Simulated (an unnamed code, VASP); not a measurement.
## Cross-check of TlBi2 between VASP and the unnamed code

Wanted: the spread between two codes on one cell, functional and k mesh. The cell comes out of the VASP series on this material, whose earlier steps may have relaxed, scaled or displaced it; both programs get it as it stands.

Main program and level: unnamed code; plane waves, with VASP 6.6.1 beside it; relaxation of cell and atoms at PBEsol, spin-orbit coupling.

## (1) The structure

It takes space group P6/mmm (No. 191, hexagonal). Conventional cell: a = 5.678 Å, b = 5.678 Å, c = 3.337 Å, α = 90.00°, β = 90.00°, γ = 120.00°. Nearest to Bi lie 5 Bi at 3.28 to 3.34 Å and 6 Tl at 3.68 Å. Nearest to Tl lie 2 Tl at 3.34 Å and 12 Bi at 3.68 Å. Farther neighbours are not listed.

Structure file:

```cif
data_structure
_symmetry_space_group_name_H-M 'P6/mmm'
_symmetry_Int_Tables_number 191
_cell_length_a 5.6778
_cell_length_b 5.6778
_cell_length_c 3.3367
_cell_angle_alpha 90.000
_cell_angle_beta 90.000
_cell_angle_gamma 120.000
_cell_volume 93.15
loop_
_atom_site_label
_atom_site_type_symbol
_atom_site_symmetry_multiplicity
_atom_site_Wyckoff_symbol
_atom_site_fract_x
_atom_site_fract_y
_atom_site_fract_z
_atom_site_occupancy
Bi1 Bi 2 d 0.33333 0.66667 0.50000 1
Tl1 Tl 1 a 0.00000 0.00000 0.00000 1
```

## (2) the unnamed code: relaxation of cell and atoms, PBEsol, spin-orbit coupling

The unnamed code runs on its fully relativistic PAW (standard-fr) files.

The relaxed volume is the usual yardstick between codes: its relative difference is about their pressure difference at one cell divided by the bulk modulus.

The input, input.yaml:

```yaml
crystal:
  lattice:
    - [5.6777571328, 0.0, 0.0]
    - [-2.8388785664, 4.9170819136, 0.0]
    - [0.0, 0.0, 3.3367263588]
  atoms:
    - { symbol: Bi, position: [0.3333333333, 0.6666666667, 0.5] }
    - { symbol: Bi, position: [0.6666666667, 0.3333333333, 0.5] }
    - { symbol: Tl, position: [0.0, 0.0, 0.0] }
hamiltonian:
  xc: pbesol
  pseudopotentials: { kind: paw_fr }
magnetization:
  noncollinear: true
  spin_orbit: true
kpoints:
  mp_grid: { grid: [6, 6, 8] }
scf:
  occupations: { method: methfessel_paxton, width: 0.15 }
relax:
  f_tol: 0.01
  max_steps: 60
  cell: { stress_tol: 0.05 }
output:
  forces: true
  stress: true
```

Launch:

```
$ dft run input.yaml --threads 4 --pin off --max-ram 9216MiB --backend cpu --events-out ev --progress --plain --runs-dir out
```

Numbers of over 12 decimals in the logs are rounded to 6 here.

The log of the run:

```text
Engine: dft, x86_64-unknown-linux-gnu
Pseudopotentials: kind: paw_fr
Pseudopotential: Bi, paw_fr, valence charge 15, recommended cutoff 420 eV (normal), Bi.paw#standard-fr
Pseudopotential: Tl, paw_fr, valence charge 13, recommended cutoff 420 eV (normal), Tl.paw#standard-fr
Functional definition: PBEsol
  exchange = pbesol_x
  correlation = pbesol_c
non-collinear run that drives no moment, with spin-orbit: no starting moment large enough to seed its density (crystal.atoms[].spin), no starting occupations that ask for one, no magnetisation constraint and no magnetic field, so the semilocal B_xc is pinned to zero
Crystal: 3 atoms, lattice volume = 93.155 Å³
Basis set: ecut = 420 eV, 1835 PW (Γ), exchange–correlation on 80×80×48 points (8 copies of the dense FFT grid, shifted against one another)
Bands: 52, of which v1, the nominal top of the filled ones, is band 43 counted from 1 (42 counted from 0)
Symmetry: 24 space group operations + 24 with time reversal
Magnetic group: BNS 191.234 (UNI 1464), of the structure as read, at distance tolerance 4.5e-5 Å
k-points: 35 of 288
Projection manifold: j_resolved (fully-relativistic pseudo-atomic orbitals)
Non-local potential: Bi, projectors of the file, l = 0: 2, l = 1: 4, l = 2: 4, l = 3: 4
Non-local potential: Tl, projectors of the file, l = 0: 2, l = 1: 4, l = 2: 4, l = 3: 2
PAW form: soft (Blöchl's): semilocal exchange-correlation on the pseudo side does not see the compensation charge
PAW frozen core: Bi, regenerated for the run's functional, and the local potential with it (the file was generated under x = pbe(κ = 0.804, μ = 0.219515), c = pbe(β = 0.066725))
PAW frozen core: Tl, regenerated for the run's functional, and the local potential with it (the file was generated under x = pbe(κ = 0.804, μ = 0.219515), c = pbe(β = 0.066725))
PAW one-centre angular grid: Bi, 590 points (default); XC on 64 Gauss nodes
PAW one-centre angular grid: Tl, 590 points (default); XC on 64 Gauss nodes
Initial density: superposition of atomic densities (chi_scale 0.1, normalization cell, long waves kept (reshape's long-wave potential 0.00 eV rms))
Initial wavefunctions: pseudopotential atomic-orbital guess
Functional: x = pbesol(κ = 0.804, μ = 0.123457), c = pbesol(β = 0.046)
SCF iter   1: F=—  HF=-35896.813531 eV  |F-HF|=—  |Δ(HF+E_count)|=         —  Δρ=1.70e-2  dr2=9.27e-1  dr2_m=0.00e0 (ungated)  ethr=3.10e-3  |M|=0.00e0 ∫|m|=0.00e0 μB  |m|>n=0.0e0 m-floor=0.0e0 τ_xc=0.0e0  β_m=0.30  ⟨swp⟩=8.8  Hψ=4626  notcnv=0
preconditioner: auto → Kerker (q_TF=auto, 2.398 Å⁻¹)  [metal: Δε(μ)=0.037 eV  Ē_g=17.033 eV  σ=0.150 eV  W_gap=0.20  n_scr=26 (ndim 8)  ℏωp=25.2 eV  f_vac=0.000  D(μ)=2.92/eV (n_scr^D=26)]
spin=Noncollinear: Kerker preconditioning applied to the charge; magnetization (m_x, m_y, m_z) channels mix plain (no charge-response kernel on spin).
SCF iter   2: F=—  HF=-35896.687124 eV  |F-HF|=—  |Δ(HF+E_count)|=   1.26e-1  S|Δr|=    0.00e0  Δρ=1.23e-2  dr2=5.31e-1  dr2_m=0.00e0 (ungated)  ethr=2.15e-3  |M|=0.00e0 ∫|m|=0.00e0 μB  |m|>n=0.0e0 m-floor=0.0e0 τ_xc=0.0e0  β_m=0.65  ⟨swp⟩=1.2  Hψ=1056  notcnv=0  defer=2
SCF iter   3: F=—  HF=-35896.529836 eV  |F-HF|=—  |Δ(HF+E_count)|=   1.57e-1  S|Δr|=    0.00e0  Δρ=2.11e-3  dr2=1.23e-2  dr2_m=0.00e0 (ungated)  ethr=1.23e-3  |M|=0.00e0 ∫|m|=0.00e0 μB  |m|>n=0.0e0 m-floor=0.0e0 τ_xc=0.0e0  β_m=0.79  ⟨swp⟩=3.5  Hψ=1756  notcnv=0  defer=2
SCF iter   4: F=—  HF=-35896.525925 eV  |F-HF|=—  |Δ(HF+E_count)|=   3.91e-3  S|Δr|=    0.00e0  Δρ=4.57e-4  dr2=3.89e-4  dr2_m=0.00e0 (ungated)  ethr=2.86e-5  |M|=0.00e0 ∫|m|=0.00e0 μB  |m|>n=0.0e0 m-floor=0.0e0 τ_xc=0.0e0  β_m=0.89  ⟨swp⟩=2.0  Hψ=1147  notcnv=0  defer=88
SCF iter   5: F=—  HF=-35896.525871 eV  |F-HF|=—  |Δ(HF+E_count)|=   5.40e-5  S|Δr|=    0.00e0  Δρ=1.81e-4  dr2=5.75e-5  dr2_m=0.00e0 (ungated)  ethr=9.05e-7  |M|=0.00e0 ∫|m|=0.00e0 μB  |m|>n=0.0e0 m-floor=0.0e0 τ_xc=0.0e0  β_m=0.95  ⟨swp⟩=2.0  Hψ=1068  notcnv=0  defer=88
SCF iter   6: F=—  HF=-35896.525939 eV  |F-HF|=—  |Δ(HF+E_count)|=   6.82e-5  S|Δr|=    0.00e0  Δρ=5.22e-5  dr2=4.06e-6  dr2_m=0.00e0 (ungated)  ethr=1.34e-7  |M|=0.00e0 ∫|m|=0.00e0 μB  |m|>n=0.0e0 m-floor=0.0e0 τ_xc=0.0e0  β_m=0.97  ⟨swp⟩=2.9  Hψ=1614  notcnv=0  defer=88
SCF iter   7: F=—  HF=-35896.525938 eV  |F-HF|=—  |Δ(HF+E_count)|=   1.02e-6  S|Δr|=    0.00e0  Δρ=1.21e-5  dr2=1.97e-7  dr2_m=0.00e0 (ungated)  ethr=9.45e-9  |M|=0.00e0 ∫|m|=0.00e0 μB  |m|>n=0.0e0 m-floor=0.0e0 τ_xc=0.0e0  β_m=0.99  ⟨swp⟩=2.3  Hψ=1169  notcnv=0  defer=88
SCF iter   8: F=-35896.525938 eV  HF=-35896.525938 eV  |F-HF|=1.20e-8  |Δ(HF+E_count)|=   1.13e-8  S|Δr|=    0.00e0  Δρ=4.75e-6  dr2=2.92e-8  dr2_m=0.00e0 (ungated)  ethr=2.33e-10  |M|=0.00e0 ∫|m|=0.00e0 μB  |m|>n=0.0e0 m-floor=0.0e0 τ_xc=0.0e0  ⟨swp⟩=4.4  Hψ=2993  notcnv=0
SCF 1 converged in 8 iterations: F = -35896.525938 eV  dr2 = 2.92e-8
  greatest PAW one-centre occupation: 0.986 electrons in one spin orbital (limit 2), on the Bi atom at site 0 (counted from 0), in its partial waves of l = 2
relax step   1: F+E_penalty+E_count = -35896.52593819 eV  Δ(F+E_penalty+E_count) = +0.000e0 eV  max|allowed force component| = 1.850e-16 eV/Å  Δτ_max = 0.0000 Å  P = -0.014 GPa  Ω = 93.155 Å³  (8 SCF iters, dr2 threshold 1.00e-7 eV, accepted)
[...]
relax step   2: F+E_penalty+E_count = -35896.52595609 eV  Δ(F+E_penalty+E_count) = -1.790e-5 eV  max|allowed force component| = 8.635e-17 eV/Å  Δτ_max = 0.0000 Å  P = +0.004 GPa  Ω = 93.118 Å³  energy of the carried Pulay correction = +7.412e-6 eV  (4 SCF iters, dr2 threshold 6.60e-9 eV, accepted)
[...]
relax step   3: F+E_penalty+E_count = -35896.52594775 eV  Δ(F+E_penalty+E_count) = +8.342e-6 eV  max|allowed force component| = 5.243e-17 eV/Å  Δτ_max = 0.0000 Å  P = +0.004 GPa  Ω = 93.118 Å³  stress off target by 9.14e-3 GPa  SCF on the basis re-selected at this cell (its energy is not comparable with the rows above)  (4 SCF iters)
basis re-selected at this cell: Δ(F+E_penalty+E_count) = +8.342e-6 eV, ΔP = +0.000 GPa vs the last step (what re-selecting the basis moved, of the pressure what is left beyond the Pulay correction that the steps carried, after the strain that the cell walked since its last selection, with what the two solves' SCF thresholds leave and, on support functions, any second-order correction that the steps lacked; it is no m [...]
SCF converged after 4 iterations
Stability not checked: this state was not tested for a lower state beside it, because cold or Methfessel-Paxton smearing, or corrected tetrahedra, fill the levels in a way that the test cannot read (fill_not_monotonic; see scf.lower_state_search)
Magnetization: |M| = 0.0000 μB,  M = (+0.0000, +0.0000, +0.0000) μB
Absolute magnetization: 0.0000 μB (∫|m|)
  site 0: m = (+0.0000, +0.0000, +0.0000) μB, |m| = 0.0000 μB  (R = 1.35 Å)
  site 1: m = (+0.0000, +0.0000, +0.0000) μB, |m| = 0.0000 μB  (R = 1.35 Å)
  site 2: m = (+0.0000, +0.0000, +0.0000) μB, |m| = 0.0000 μB  (R = 1.38 Å)
Free energy (F): -35896.525948 eV
Harris-Foulkes:  -35896.525948 eV  (|F-HF|=2.18e-11)
Internal energy: -35896.522712 eV  (E = F + TS)
E sigma→0 (E₀):  -35896.525139 eV
Entropy (-TS):   -0.003235 eV (-1.078 meV/atom)
Fermi energy:    10.649225 eV
--- Per-component energies (eV) ---
  E_band       = -171.864962
  E_kinetic    = 942.122808
  E_local      = -3761.994334  (includes V_loc(G=0)·N_el)
  E_nonlocal   = 1443.815508
  E_hartree    = 1242.770362
  E_xc         = -530.879598
  E_vxc        = -432.181107  (∫ρ·V_xc dr)
  E_paw        = -31154.756730  (= ΣΔE_a)
  E_vpaw       = -849.167746  (= ΣTr[D̂ρ^β])
  E_aug_tail   = -0.000767  (compensation charges beyond the density's cutoff)
  E_ewald      = -4077.854848
  E_core_change = 0.254887  (= ΣΔE_core)
  E_smearing   = -0.003235  (= −TS)
  E_closure    = -0.000000  (closes the sum)
  Σ components = -35896.525948   (vs F -35896.525948, Δ=0.00e0)
--- Forces (eV/Å), atoms counted from 1 ---
  atom   1  Bi     0.00000000    -0.00000000     0.00000000
  atom   2  Bi    -0.00000000     0.00000000    -0.00000000
  atom   3  Tl     0.00000000     0.00000000     0.00000000
  max |Σ_I F_I| component: 9.25e-18 eV/Å
--- Stress (GPa, compression-positive) ---
        0.009141       0.000000      -0.000000
        0.000000       0.009141       0.000000
       -0.000000       0.000000      -0.005074
  P = ⅓ Tr σ = 0.0044 GPa (0.044 kbar)
--- Relaxed structure (2 steps of the walk, 2 accepted, 1 SCFs on fresh bases) ---
  F+E_penalty+E_count = -35896.52594775 eV   max|allowed force component| = 5.243e-17 eV/Å   (the final SCF, on the basis selected at the relaxed cell)
  cell:  # Å, volume = 93.1176 Å³
    - [5.678310, 0.0, 0.0]
    - [-2.839155, 4.917560, 0.0]
    - [0.0, 0.0, 3.334749]
  atoms:
    - { symbol: Bi, position: [0.333333, 0.666667, 0.500000] }
    - { symbol: Bi, position: [0.666667, 0.333333, 0.500000] }
    - { symbol: Tl, position: [0, 0, 0.0] }
```

It took 14 s on 4 threads of Intel Xeon Platinum 8488C (Sapphire Rapids), shared host; peak memory 0.88 GiB.

## (3) VASP: relaxation of cell and atoms, PBEsol, spin-orbit coupling

The same cell, functional, mesh and smearing now go to VASP, with its own data sets and cutoff.

Lines of VASP's logs that name or quote its potential files are left out.

The input, INCAR:

```
SYSTEM = TlBi2
PREC = Accurate
ENCUT = 450
EDIFF = 1E-06
NELM = 100
ISMEAR = 1
SIGMA = 0.15
LREAL = .FALSE.
ALGO = Normal
GGA = PS
LNONCOLLINEAR = .TRUE.
MAGMOM = 0 0 0 0 0 0 0 0 0
NBANDS = 54
GGA_COMPAT = .FALSE.
LASPH = .TRUE.
LSORBIT = .TRUE.
LORBIT = 11
LWAVE = .FALSE.
LCHARG = .FALSE.
KPAR = 2
IBRION = 2
NSW = 50
ISIF = 3
EDIFFG = -0.004
```

The input, POSCAR:

```
TlBi2
1.0
    5.6777571328      0.0000000000      0.0000000000
   -2.8388785664      4.9170819136      0.0000000000
    0.0000000000      0.0000000000      3.3367263588
Bi Tl
2 1
Direct
    0.3333333333      0.6666666667      0.5000000000
    0.6666666667      0.3333333333      0.5000000000
    0.0000000000      0.0000000000      0.0000000000
```

The input, KPOINTS:

```
Automatic mesh
0
Gamma
6 6 8
0 0 0
```

Potentials, in the order of the species: Bi_d and Tl_d (PBE family, release 64).

Launch:

```
$ mpirun -np 2 vasp_ncl
```

The log of the run:

```text
[banner, memory and clock lines left out]
running    2 mpi-ranks, on    1 nodes
 distrk:  each k-point on    1 cores,    2 groups
 distr:  one band on    1 cores,    1 groups

 POSCAR found type information on POSCAR BiTl
 POSCAR found :  2 types and       3 ions
|                                                                             |
|               ----> ADVICE to this user running VASP <----                  |
|                                                                             |
|     You enforced a specific xc type in the INCAR file but a different       |
|     [... a line on the potential file left out ...]
|     I HOPE YOU KNOW WHAT YOU ARE DOING!                                     |
|                                                                             |

 LDA part: xc-table for (Slater+PW92), standard interpolation
 POSCAR, INCAR and KPOINTS ok, starting setup
 FFT: planning ... GRIDC
 FFT: planning ... GRID_SOFT
 FFT: planning ... GRID
 WAVECAR not read
 entering main loop
       N       E                     dE             d eps       ncg     rms          rms(c)
DAV:   1     0.467998763009E+03    0.46800E+03   -0.20082E+04  3786   0.169E+03
DAV:   2     0.454046539227E+02   -0.42259E+03   -0.41291E+03  3810   0.505E+02
DAV:   3    -0.100871348359E+02   -0.55492E+02   -0.54133E+02  4280   0.192E+02
DAV:   4    -0.131120109685E+02   -0.30249E+01   -0.29804E+01  4352   0.434E+01
DAV:   5    -0.132584718582E+02   -0.14646E+00   -0.14641E+00  5040   0.943E+00    0.278E+00
DAV:   6    -0.132274591606E+02    0.31013E-01   -0.10099E-01  4764   0.261E+00    0.190E+00
DAV:   7    -0.132229229601E+02    0.45362E-02   -0.32589E-02  4160   0.129E+00    0.101E+00
DAV:   8    -0.132226994993E+02    0.22346E-03   -0.29090E-03  4404   0.371E-01    0.306E-01
DAV:   9    -0.132224495362E+02    0.24996E-03   -0.10945E-03  4054   0.231E-01    0.267E-02
DAV:  10    -0.132224554407E+02   -0.59045E-05   -0.17638E-04  3972   0.908E-02    0.118E-02
DAV:  11    -0.132224554558E+02   -0.15082E-07   -0.12799E-05  4798   0.324E-02    0.505E-03
DAV:  12    -0.132224550117E+02    0.44404E-06   -0.68392E-07  2552   0.696E-03
   1 F= -.13222455E+02 E0= -.13221734E+02  d E =-.132225E+02  mag=     0.0000    -0.0000    -0.0000
 curvature:   0.00 expect dE= 0.000E+00 dE for cont linesearch  0.000E+00
 trial: gam= 0.00000 g(F)=  0.167E-46 g(S)=  0.869E-04 ort = 0.000E+00 (trialstep = 0.100E+01)
 search vector abs. value=  0.869E-04
 bond charge predicted
       N       E                     dE             d eps       ncg     rms          rms(c)
DAV:   1    -0.132246572282E+02   -0.22018E-02   -0.55889E-02  4426   0.285E+00    0.246E-01
DAV:   2    -0.132227908796E+02    0.18663E-02   -0.38669E-03  4304   0.734E-01    0.950E-02
DAV:   3    -0.132224785041E+02    0.31238E-03   -0.13565E-03  4378   0.420E-01    0.403E-02
DAV:   4    -0.132224824831E+02   -0.39790E-05   -0.67664E-05  4068   0.545E-02    0.190E-02
DAV:   5    -0.132224855596E+02   -0.30765E-05   -0.75292E-06  4230   0.188E-02    0.482E-03
DAV:   6    -0.132224855646E+02   -0.50459E-08   -0.29622E-06  3430   0.165E-02
   2 F= -.13222486E+02 E0= -.13221771E+02  d E =-.305529E-04  mag=     0.0000     0.0000    -0.0000
 trial-energy change:   -0.000031  1 .order   -0.000035   -0.000087    0.000017
 step:   0.7942(harm=  0.8348)  dis= 0.00000  next Energy=   -13.222487 (dE=-0.324E-04)
 reached required accuracy - stopping structural energy minimisation
```

[end of part 1 of 2]

[Lines on the potential files, build, host, timing and source positions are cut from VASP's logs without a mark.]

[Logs are printed without paths, hosts, clocks, repeated set-up lines and the standing remarks that a program may print on its own settings, such as how far it seeks lower states.]

[Hosts, paths, dates, database ids (printed as entryN), source tags and the programs' standing remarks are cut or masked in the printed files.]
